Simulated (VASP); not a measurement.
# LaAl3Cu (I4mm) in VASP: single point with PBEsol

Aim: the single point of LaAl3Cu with PBEsol.

All numbers are computed with VASP 6.6.1; they aren't measurements. Logs are shortened: lines on timing, memory, paths and dates and some standing lists are left out, and cuts for length are marked.

### Step 1. The cell of the first run

It takes space group I4mm (No. 107, tetragonal). The conventional cell has a = 4.260 Å, b = 4.260 Å, c = 10.572 Å, α = 90.00°, β = 90.00°, γ = 90.00°. Al (site symmetry 4mm) has 1 Cu at 2.40 Å and 4 Al at 2.71 Å and 4 La at 3.16 Å within 3.2 Å. Al (site symmetry 2mm) has 2 Cu at 2.45 Å and 6 Al at 2.71 to 3.01 Å within 3.2 Å. Within 3.2 Å of Cu (site symmetry 4mm) lie 5 Al at 2.40 to 2.45 Å. La (site symmetry 4mm) has 13 Al at 3.16 to 4.32 Å and 5 Cu at 3.34 to 3.85 Å and 4 La at 4.26 Å within 4.4 Å.

### Step 2. Single point, PBEsol

Input file INCAR:

```
SYSTEM = LaAl3Cu
ALGO = Fast ; EDIFF = 1E-7
ENCUT = 520 ; GGA = PS
ISIF = 2 ; ISMEAR = 0
LASPH = .True. ; LCHARG = .False.
LREAL = .False. ; LWAVE = .False.
NBANDS = 24 ; NELM = 60
PREC = Accurate ; SIGMA = 0.05
```

Input file KPOINTS:

```
k-points
0
Gamma
  10 10 10
  0 0 0
```

Input file POSCAR:

```
LaAl3Cu
1.0
   -2.1301957468      2.1301957468      5.2860212231
    2.1301957468     -2.1301957468      5.2860212231
    2.1301957468      2.1301957468     -5.2860212231
Al Cu La
3 1 1
Direct
    0.4045253614      0.4045253614      0.0000000000
    0.2461599581      0.7461599581      0.5000000000
    0.7461599581      0.2461599581      0.5000000000
    0.6314175955      0.6314175955      0.0000000000
    0.9957381269      0.9957381269      0.0000000000
```

Potentials or basis: VASP PAW PBE potentials, release 64 (Al, Cu, La).

On the command line:

```bash
cat potpaw_PBE.64/Al/POTCAR potpaw_PBE.64/Cu/POTCAR potpaw_PBE.64/La/POTCAR > POTCAR
mpirun -np 1 vasp_std > vasp.out
```

OUTCAR:

```text
SYSTEM = LaAl3Cu
   EDIFF = 1E-7
   ENCUT = 520
   GGA = PS
   ISIF = 2
   ISMEAR = 0
   LASPH = .True.
   LREAL = .False.
   NELM = 60
   PREC = Accurate

 ion  position               nearest neighbor table
   1  0.405  0.405  0.000-   4 2.40   2 2.71   3 2.71   3 2.71   2 2.71   5 3.16   5 3.16   5 3.16
                             5 3.16
   2  0.246  0.746  0.500-   4 2.45   4 2.45   1 2.71   1 2.71   3 3.01   3 3.01   3 3.01   3 3.01
                             5 3.39   5 3.39   5 3.40   5 3.40
   3  0.746  0.246  0.500-   4 2.45   4 2.45   1 2.71   1 2.71   2 3.01   2 3.01   2 3.01   2 3.01
                             5 3.39   5 3.39   5 3.40   5 3.40
   4  0.631  0.631  0.000-   1 2.40   3 2.45   2 2.45   2 2.45   3 2.45
   5  0.996  0.996  0.000-   1 3.16   1 3.16   1 3.16   1 3.16   2 3.39   3 3.39   3 3.39   2 3.39
                             3 3.40   2 3.40   3 3.40   2 3.40

  LATTYP: Found a body centered tetragonal cell.
 ALAT       =     4.2603914936
 C/A-ratio  =     2.4814720577

  Lattice vectors:

 A1 = (  -2.1301957468,   2.1301957468,   5.2860212231)
 A2 = (   2.1301957468,  -2.1301957468,   5.2860212231)
 A3 = (   2.1301957468,   2.1301957468,  -5.2860212231)

Analysis of symmetry for initial positions (statically):
=====================================================================
 Subroutine PRICEL returns:
 Original cell was already a primitive cell.

 Routine SETGRP: Setting up the symmetry group for a
 body centered tetragonal supercell.

 Subroutine GETGRP returns: Found  8 space group operations
 (whereof  8 operations were pure point group operations)
 out of a pool of 16 trial point group operations.

The static configuration has the point symmetry C_4v.

Analysis of symmetry for dynamics (positions and initial velocities):
=====================================================================
 Subroutine PRICEL returns:
 Original cell was already a primitive cell.

 Routine SETGRP: Setting up the symmetry group for a
 body centered tetragonal supercell.

 Subroutine GETGRP returns: Found  8 space group operations
 (whereof  8 operations were pure point group operations)
 out of a pool of 16 trial point group operations.

The dynamic configuration has the point symmetry C_4v.

 Subroutine INISYM returns: Found  8 space group operations
 (whereof  8 operations are pure point group operations),
 and found     1 'primitive' translations

----------------------------------------------------------------------------------------

                                     Primitive cell

  volume of cell :      95.9462

  direct lattice vectors                    reciprocal lattice vectors
    -2.130195747  2.130195747  5.286021223     0.000000000  0.234720213  0.094589102
     2.130195747 -2.130195747  5.286021223     0.234720213  0.000000000  0.094589102
     2.130195747  2.130195747 -5.286021223     0.234720213  0.234720213  0.000000000

  length of vectors
     6.084199883  6.084199883  6.084199883     0.253062594  0.253062594  0.331944509

  position of ions in fractional coordinates (direct lattice)
     0.404525361  0.404525361  0.000000000
     0.246159958  0.746159958  0.500000000
     0.746159958  0.246159958  0.500000000
     0.631417595  0.631417595  0.000000000
     0.995738127  0.995738127  0.000000000

  ion indices of the primitive-cell ions
   primitive index   ion index
                 1           1
                 2           2
                 3           3
                 4           4
                 5           5

----------------------------------------------------------------------------------------

 KPOINTS: k-points

Automatic generation of k-mesh.
 Grid dimensions read from file:
 generate k-points for:   10   10   10

 Generating k-lattice:

  Cartesian coordinates                     Fractional coordinates (reciprocal lattice)
     0.000000000  0.023472021  0.009458910     0.100000000 -0.000000000  0.000000000
     0.023472021  0.000000000  0.009458910    -0.000000000  0.100000000  0.000000000
     0.023472021  0.023472021  0.000000000     0.000000000  0.000000000  0.100000000

  Length of vectors
     0.025306259  0.025306259  0.033194451

  Shift w.r.t. Gamma in fractional coordinates (k-lattice)
     0.000000000  0.000000000  0.000000000

 Subroutine IBZKPT returns following result:
 ===========================================

 Found    102 irreducible k-points:

 Following reciprocal coordinates:
            Coordinates               Weight
  0.000000  0.000000  0.000000      1.000000
  0.100000 -0.000000  0.000000      8.000000
  0.200000 -0.000000  0.000000      8.000000
  0.300000 -0.000000  0.000000      8.000000
  0.400000 -0.000000  0.000000      8.000000
  0.500000 -0.000000  0.000000      4.000000
[... 16 lines left out ...]
  0.300000  0.300000  0.000000      8.000000
  0.400000  0.300000  0.000000     16.000000
 [... further k-points ...]
   k-points           NKPTS =    102   k-points in BZ     NKDIM =    102   number of bands    NBANDS=     24
   number of dos      NEDOS =    301   number of ions     NIONS =      5
   total plane-waves  NPLWV = 110592
   dimension x,y,z NGX =    48 NGY =   48 NGZ =   48
   dimension x,y,z NGXF=    96 NGYF=   96 NGZF=   96
   ions per type =               3   1   1
   NGX,Y,Z   is equivalent  to a cutoff of  13.12, 13.12, 13.12 a.u.
   NGXF,Y,Z  is equivalent  to a cutoff of  26.23, 26.23, 26.23 a.u.
 SYSTEM =  LaAl3Cu
   PREC   = accura    normal or accurate (medium, high low for compatibility)
   ISTART =      0    job   : 0-new  1-cont  2-samecut
   ICHARG =      2    charge: 1-file 2-atom 10-const
   ISPIN  =      1    spin polarized calculation?
   LNONCOLLINEAR =      F non collinear calculations
   LSORBIT =      F    spin-orbit coupling
   LASPH  =      T    aspherical Exc in radial PAW
   ENCUT  =  520.0 eV  38.22 Ry    6.18 a.u.  11.31 11.31 11.31*2*pi/ulx,y,z
   NELM   =     60;   NELMIN=  2; NELMDL= -5     # of ELM steps
   EDIFF  = 0.1E-06   stopping-criterion for ELM
   LREAL  =      F    real-space projection
   EDIFFG = 0.1E-05   stopping-criterion for IOM
   NSW    =      0    number of steps for IOM
   IBRION =     -1    ionic relax: 0-MD 1-quasi-New 2-CG
   NFREE  =      0    steps in history (QN), initial steepest desc. (CG)
   ISIF   =      2    stress and relaxation
   ISYM   =      2    0-nonsym 1-usesym 2-fastsym
   POTIM  = 0.5000    time-step for ionic-motion
   TEBEG  =    0.0;   TEEND  =   0.0 temperature during run
   PSTRESS=    0.0 pullay stress
   NELECT =      31.0000    total number of electrons
   NUPDOWN=      -1.0000    fix difference up-down
   EMIN   =  10.00;   EMAX   =-10.00  energy-range for DOS
   EFERMI =   0.00;   METHOD = LEGACY
   ISMEAR =     0;   SIGMA  =   0.05  broadening in eV -4-tet -1-fermi 0-gaus
   EFERMI_NEDOS =   21; number of points for ismear=-14 and -15
   IALGO  =     68    algorithm
   IMIX   =      4    mixing-type and parameters
     AMIX     =   0.40;   BMIX     =  1.00
     AMIX_MAG =   1.60;   BMIX_MAG =  1.00
  volume/ion in A,a.u.               =      19.19       129.50
  Fermi-wavevector in a.u.,A,eV,Ry     =   1.123361  2.122845 17.169742  1.261940
  Thomas-Fermi vector in A             =   2.260027
   LORBIT       =      0    0 simple, 1 ext, 2 COOP (PROOUT), +10 PAW based schemes
   GGA     = PS    functional components
   LHFCALC =     F    Hartree Fock is set to
   AEXX    =    0.0000 exact exchange contribution
   IVDW    =     0    specifies the selected vdW correction
   LEPSILON=     F    determine dielectric tensor
   LRPA    =     F    only Hartree local field effects (RPA)
 non-spin polarized calculation
 RMM-DIIS sequential band-by-band and
 Gauss-broadening in eV      SIGMA  =   0.05
  energy-cutoff  :      520.00
  volume of cell :       95.95
 maximum number of plane-waves:      2604
 NGX is ok and might be reduce to    48
   NGX = 23   NGY = 23   NGZ = 23

 number of electron      31.0000002 magnetization

 Free energy of the ion-electron system (eV)
  ---------------------------------------------------
  ext. energy  EPLUGINS =         0.00000000
  ---------------------------------------------------
  free energy    TOTEN  =       -24.27560860 eV

  energy without entropy =      -24.27292674  energy(sigma->0) =      -24.27426767

 E-fermi :   7.5980     XC(G=0): -10.4753

 val. band max:        7.5875022831   @ k =  -0.1000   0.3000   0.1000
 cond. band min:       7.6165927668   @ k =  -0.3000   0.5000   0.2000
 fundamental gap:      0.0290904837
 Fermi energy:         7.5979812505

 k-point     1 :       0.0000    0.0000    0.0000
  band No.  band energies     occupation
      1     -24.5393      2.00000
      2      -8.4315      2.00000
      3      -8.1929      2.00000
      4      -8.1929      2.00000
      5      -1.3431      2.00000
      6       3.2878      2.00000
[... 16 lines left out ...]
     23      10.4156      0.00000
     24      10.6453      0.00000

 k-point     2 :       0.1000   -0.0000    0.0000
  band No.  band energies     occupation
      1     -24.5377      2.00000
      2      -8.4291      2.00000
      3      -8.2279      2.00000
      4      -8.1897      2.00000
      5      -1.2310      2.00000
      6       3.2395      2.00000
[... 16 lines left out ...]
     23      10.4110      0.00000
     24      10.4967      0.00000

 k-point     3 :       0.2000   -0.0000    0.0000
  band No.  band energies     occupation
      1     -24.5335      2.00000
      2      -8.4232      2.00000
      3      -8.3169      2.00000
      4      -8.1815      2.00000
      5      -0.9101      2.00000
      6       2.8950      2.00000
[... 16 lines left out ...]
     23      10.4062      0.00000
     24      10.4100      0.00000

 k-point     4 :       0.3000   -0.0000    0.0000
  band No.  band energies     occupation
      1     -24.5283      2.00000
      2      -8.4321      2.00000
      3      -8.4061      2.00000
      4      -8.1714      2.00000
      5      -0.4216      2.00000
      6       2.2737      2.00000
[... 16 lines left out ...]
     23      10.3719      0.00000
     24      10.4087      0.00000

 k-point     5 :       0.4000   -0.0000    0.0000
  band No.  band energies     occupation
      1     -24.5241      2.00000
      2      -8.5091      2.00000
      3      -8.4051      2.00000
      4      -8.1631      2.00000
      5       0.1732      2.00000
      6       1.6070      2.00000
[... 16 lines left out ...]
     23      10.3616      0.00000
     24      10.3870      0.00000

 k-point     6 :       0.5000   -0.0000    0.0000
  band No.  band energies     occupation
      1     -24.5225      2.00000
      2      -8.5397      2.00000
      3      -8.4027      2.00000
      4      -8.1600      2.00000
      5       0.6589      2.00000
      6       1.1047      2.00000
[... 16 lines left out ...]
     23      10.3595      0.00000
     24      10.6115      0.00000
[... 379 lines left out ...]
 k-point    21 :      -0.3000    0.2000    0.0000
  band No.  band energies     occupation
      1     -24.5228      2.00000
      2      -8.4077      2.00000
      3      -8.3899      2.00000
      4      -8.2835      2.00000
      5      -0.1957      2.00000
      6       2.5714      2.00000
[... 16 lines left out ...]
     23      10.3001      0.00000
     24      10.6487      0.00000

 k-point    22 :      -0.2000    0.2000    0.0000
  band No.  band energies     occupation
      1     -24.5279      2.00000
      2      -8.4041      2.00000
      3      -8.3133      2.00000
      4      -8.2870      2.00000
      5      -0.6176      2.00000
      6       3.1370      2.00000
[... 16 lines left out ...]
     23      10.3263      0.00000
     24      10.5585      0.00000

 k-point    23 :       0.3000    0.3000    0.0000
  band No.  band energies     occupation
      1     -24.5178      2.00000
      2      -8.4070      2.00000
      3      -8.3818      2.00000
      4      -8.3748      2.00000
      5       0.4395      2.00000
      6       2.3889      2.00000
[... 16 lines left out ...]
     23      10.2902      0.00000
     24      10.5111      0.00000

 k-point    24 :       0.4000    0.3000    0.0000
  band No.  band energies     occupation
      1     -24.5138      2.00000
      2      -8.4620      2.00000
      3      -8.3839      2.00000
      4      -8.3662      2.00000
      5       0.9243      2.00000
      6       1.9459      2.00000
[... 16 lines left out ...]
     23      10.2863      0.00000
     24      10.5184      0.00000

 [... further k-points ...]

------------------------ aborting loop because EDIFF is reached ----------------------------------------

  FORCE on cell =-STRESS in cart. coord.  units (eV):
  Direction    XX          YY          ZZ          XY          YZ          ZX
  --------------------------------------------------------------------------------------
  -------------------------------------------------------------------------------------
  Total        0.0657943      0.0657943      0.0914178      0.0000000      0.0000000      0.0000000
  in kB        1.0986800      1.0986800      1.5265586      0.0000000      0.0000000      0.0000000
  external PRESSURE =       1.2413062 kB  Pullay stress =       0.0000000 kB

 VOLUME and BASIS-vectors are now :
 -----------------------------------------------------------------------------
  energy-cutoff  :      520.00
  volume of cell :       95.95
      direct lattice vectors                 reciprocal lattice vectors
    -2.130195747  2.130195747  5.286021223     0.000000000  0.234720213  0.094589102
     2.130195747 -2.130195747  5.286021223     0.234720213  0.000000000  0.094589102
     2.130195747  2.130195747 -5.286021223     0.234720213  0.234720213  0.000000000

 POSITION                                       TOTAL-FORCE (eV/Angst)
 -----------------------------------------------------------------------------------
      0.00000      0.00000      4.27666         0.000000      0.000000     -0.013829
      2.13020      0.00000      2.60241         0.000000      0.000000      0.012015
      0.00000      2.13020      2.60241        -0.000000     -0.000000      0.012015
      0.00000      0.00000      6.67537         0.000000      0.000000     -0.013622
      0.00000      0.00000     10.52699        -0.000000     -0.000000      0.003419
 -----------------------------------------------------------------------------------
    total drift:                                0.000001      0.000001     -0.000935

  FREE ENERGIE OF THE ION-ELECTRON SYSTEM (eV)
  ---------------------------------------------------
  free  energy   TOTEN  =       -24.2756086045 eV

  energy  without entropy=      -24.2729267351  energy(sigma->0) =      -24.27426767
```

Wall time 45 min (1 thread of Oxide Virtual Turin-like, shared host); peak memory 0.51 GiB.

What came out:

```yaml
Free_energy: -24.2756 eV
Pressure: 0.1 GPa
Largest_force: 0.014 eV/Å
Band_gap_on_the_k_mesh: zero (an odd number of electrons rules out a gap without spin polarisation)
```

Forces on the atoms (eV/Å):
```
Al   0.000  0.000 -0.014
Al   0.000  0.000  0.012
Al   0.000  0.000  0.012
Cu   0.000  0.000 -0.014
La   0.000  0.000  0.003
```

Caveat: the PAW data sets were made with another functional, which shifts forces and pressure a little; spin-orbit coupling is left out, which moves the levels of the heavy elements.
